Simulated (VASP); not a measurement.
# Rb2Te (Fm-3m): band edges, masses and strain, part 3 of 3

Aim: the gap of Rb2Te, the masses at its band edges and their response to strain. The start is a computed cell from the Materials Project.

VASP 6.6.1, plane waves and PAW; the level of theory is named at each step.

So far. Step 16 (Bands of the strained cell, strain along x 0.5 %): The run ends at a pressure of -1.28 GPa.

## (18) Orbitals for bands with HSE06 (continued)

The PAW data sets were made with LDA, a small mismatch for this functional.

This step gave:

```yaml
scf_cycles: 14
bands: 18
irreducible_k_points: 8
symmetry_operations: 48
free_energy_toten: -7.994 eV
fermi_energy: 0.0701 eV
pressure: 0.1537 GPa
valence_top_at_k: 0.5, 0.5, 0
gap_on_the_k_mesh: 1.900 eV
least_direct_gap_on_the_k_mesh: 2.096 eV
```

At this level the gap is 1.90 eV on the k-mesh of the self-consistent run, which can miss the band edges.

## (19) Bands with HSE06

This step: HSE06; plane waves and PAW (Rb_sv, Te) (VASP 6.6.1).

A quarter of screened exact exchange corrects much of the semilocal gap error; its cost forces a coarser mesh.

INCAR reads:

```
SYSTEM = Rb2Te
PREC = Accurate
ENCUT = 400
EDIFF = 1E-06
NELM = 100
ISMEAR = 0
SIGMA = 0.02
LREAL = .FALSE.
ALGO = Normal
LHFCALC = .TRUE.
AEXX = 0.25
GGA = PE
HFSCREEN = 0.2
LASPH = .TRUE.
NBANDS = 18
PRECFOCK = Fast
LORBIT = 11
LWAVE = .FALSE.
LCHARG = .FALSE.
KPAR = 4
ISIF = 2
```

POSCAR reads:

```
Rb2Te
1.0
    0.0000000000      4.2811040000      4.2811040000
    4.2811040000      0.0000000000      4.2811040000
    4.2811040000      4.2811040000      0.0000000000
Rb Te
2 1
Direct
    0.2500000000      0.2500000000      0.2500000000
    0.7500000000      0.7500000000      0.7500000000
    0.0000000000      0.0000000000      0.0000000000
```

KPOINTS reads:

```
Automatic mesh
0
Gamma
4 4 4
0 0 0
```

KPOINTS_OPT reads:

```
Line mode
8
Line-mode
Reciprocal
  0.00000000   0.00000000   0.00000000 GAMMA
  0.50000000   0.00000000   0.50000000 X

  0.50000000   0.00000000   0.50000000 X
  0.50000000   0.25000000   0.75000000 W

  0.50000000   0.25000000   0.75000000 W
  0.37500000   0.37500000   0.75000000 K

  0.37500000   0.37500000   0.75000000 K
  0.00000000   0.00000000   0.00000000 GAMMA

  0.00000000   0.00000000   0.00000000 GAMMA
  0.50000000   0.50000000   0.50000000 L

  0.50000000   0.50000000   0.50000000 L
  0.62500000   0.25000000   0.62500000 U

  0.62500000   0.25000000   0.62500000 U
  0.50000000   0.25000000   0.75000000 W

  0.50000000   0.25000000   0.75000000 W
  0.50000000   0.50000000   0.50000000 L

  0.50000000   0.50000000   0.50000000 L
  0.37500000   0.37500000   0.75000000 K

  0.62500000   0.25000000   0.62500000 U
  0.50000000   0.00000000   0.50000000 X
```

Potentials, in the order of the species: Rb_sv and Te (LDA family, release 64).

The WAVECAR or CHGCAR of an earlier step is read.

On the command line:

```bash
$ mpirun -np 4 vasp_std
```

Elapsed: 12 min, on 4 MPI ranks of Intel Xeon 6975P-C (Granite Rapids), shared host; peak memory 1.5 GiB.

The k-mesh is coarse for exact exchange; levels may shift by about 0.1 eV on a finer one.

This step gave:

```
free energy (TOTEN)               : -9.334 eV
Fermi energy                      : -0.4951 eV
pressure                          : -0.07175 GPa
least gap on mesh and path        : 2.654 eV
least direct gap on mesh and path : 2.843 eV
valence top at k                  : 0.5, 0, 0.5
```

Electronic bands along the path, in eV, zero at the valence-band top; v1 is the highest filled band, c1 the lowest empty one:

| point | v3 | v2 | v1 | c1 | c2 | c3 | c4 |
| --- | --- | --- | --- | --- | --- | --- | --- |
| Γ | -0.19 | -0.19 | -0.19 | 2.65 | 5.32 | 5.32 | 7.33 |
| 0.57 of the way | -0.61 | -0.07 | -0.07 | 4.02 | 4.90 | 5.65 | 5.84 |
| X | -0.76 | 0.00 | 0.00 | 3.76 | 4.86 | 6.40 | 6.59 |
| 0.43 of the way | -0.68 | -0.09 | 0.00 | 3.83 | 4.99 | 6.19 | 6.58 |
| W | -0.39 | -0.39 | -0.01 | 3.95 | 5.48 | 5.48 | 6.28 |
| 0.57 of the way | -0.53 | -0.25 | -0.01 | 3.95 | 5.19 | 5.87 | 6.31 |
| K | -0.56 | -0.21 | -0.02 | 3.96 | 5.11 | 6.09 | 6.32 |
| 0.43 of the way | -0.48 | -0.18 | -0.10 | 4.16 | 5.12 | 5.43 | 6.14 |
| Γ | -0.19 | -0.19 | -0.19 | 2.65 | 5.32 | 5.32 | 7.33 |
| 0.43 of the way | -0.40 | -0.14 | -0.14 | 3.39 | 5.37 | 5.37 | 6.43 |
| L | -0.59 | -0.07 | -0.07 | 4.62 | 4.93 | 5.57 | 5.57 |
| 0.57 of the way | -0.50 | -0.23 | -0.04 | 4.29 | 5.06 | 5.80 | 5.84 |
| U | -0.56 | -0.21 | -0.02 | 3.96 | 5.11 | 6.09 | 6.32 |
| 0.43 of the way | -0.53 | -0.25 | -0.01 | 3.95 | 5.19 | 5.87 | 6.31 |
| W | -0.39 | -0.39 | -0.01 | 3.95 | 5.48 | 5.48 | 6.28 |
| 0.43 of the way | -0.47 | -0.28 | -0.04 | 4.20 | 5.19 | 5.69 | 5.92 |
| L | -0.59 | -0.07 | -0.07 | 4.62 | 4.93 | 5.57 | 5.57 |
| 0.43 of the way | -0.53 | -0.18 | -0.06 | 4.47 | 4.91 | 5.72 | 5.80 |
| K | -0.56 | -0.21 | -0.02 | 3.96 | 5.11 | 6.09 | 6.32 |
| jump to U | -0.56 | -0.21 | -0.02 | 3.96 | 5.11 | 6.09 | 6.32 |
| 0.43 of the way | -0.69 | -0.08 | -0.01 | 3.83 | 4.96 | 6.34 | 6.43 |
| X | -0.76 | 0.00 | 0.00 | 3.76 | 4.86 | 6.40 | 6.59 |

Of the projections kept (Rb, Te), the largest for each band there; the rest of the weight can lie on other orbitals:

| point | v3 | v2 | v1 | c1 | c2 | c3 | c4 |
| --- | --- | --- | --- | --- | --- | --- | --- |
| Γ | Te 0.95 | Te 0.94 | Te 0.95 | Te 0.54 | Rb 0.89 | Rb 0.89 | Rb 0.63 |
| X | Te 0.93 | Te 0.92 | Te 0.92 | Rb 0.88 | Rb 0.86 | Rb 1.00 | Te 0.70 |
| W | Te 0.92 | Te 0.92 | Te 0.92 | Rb 0.80 | Rb 0.64 | Rb 0.64 | Rb 0.81 |
| K | Te 0.92 | Te 0.91 | Te 0.92 | Rb 0.79 | Rb 0.71 | Te 0.55 | Rb 0.83 |
| Γ | Te 0.95 | Te 0.94 | Te 0.95 | Te 0.54 | Rb 0.89 | Rb 0.89 | Rb 0.63 |
| L | Te 0.90 | Te 0.93 | Te 0.93 | Rb 0.64 | Te 0.62 | Rb 0.85 | Rb 0.85 |

At this level the gap is 2.65 eV.

## (20) What came out

```json
{"gap, LDA": "1.66 eV", "gap with spin-orbit coupling": "1.48 eV", "gap, HSE06 without spin-orbit coupling": "2.65 eV", "electron masses, over edge bands and x, y, z, with spin-orbit coupling": "0.28 to 0.28 electron masses", "hole masses, over edge bands and x, y, z, with spin-orbit coupling": "1.6 to 4.5 electron masses", "mean electronic dielectric constant": "3.57"}
```

What this shows: In this Fm-3m structure, which need not be the stable phase, the LDA gap is 1.66 eV and indirect; the smallest direct gap is 1.87 eV. Spin-orbit coupling changes the gap by -0.19 eV. HSE06, on a coarser mesh, gives 2.65 eV, 0.99 eV more. The two step lengths give masses within 1 % of each other, so the edges are near parabolic along x, y and z; other directions were not tested. The strain series leaves spin-orbit coupling out, which changes how the degenerate top splits under uniaxial strain, so those slopes would differ with it. Stretching all axes by 0.5 % moves the gap by -22 meV. Where a small direct gap sets a mass, a semilocal functional that makes the gap too small makes the mass too light; phonons, excitons and temperature are left out.

[Lines on the potential files, build, host, timing and source positions are cut from VASP's logs without a mark.]

[Logs are printed without paths, hosts, clocks, repeated set-up lines and the standing remarks that a program may print on its own settings, such as how far it seeks lower states.]

[Hosts, paths, dates, database ids (printed as entryN), source tags and the programs' standing remarks are cut or masked in the printed files.]

[In band tables of VASP the shares of atoms and orbitals are scaled to a sum of 1 inside the atoms' spheres.]
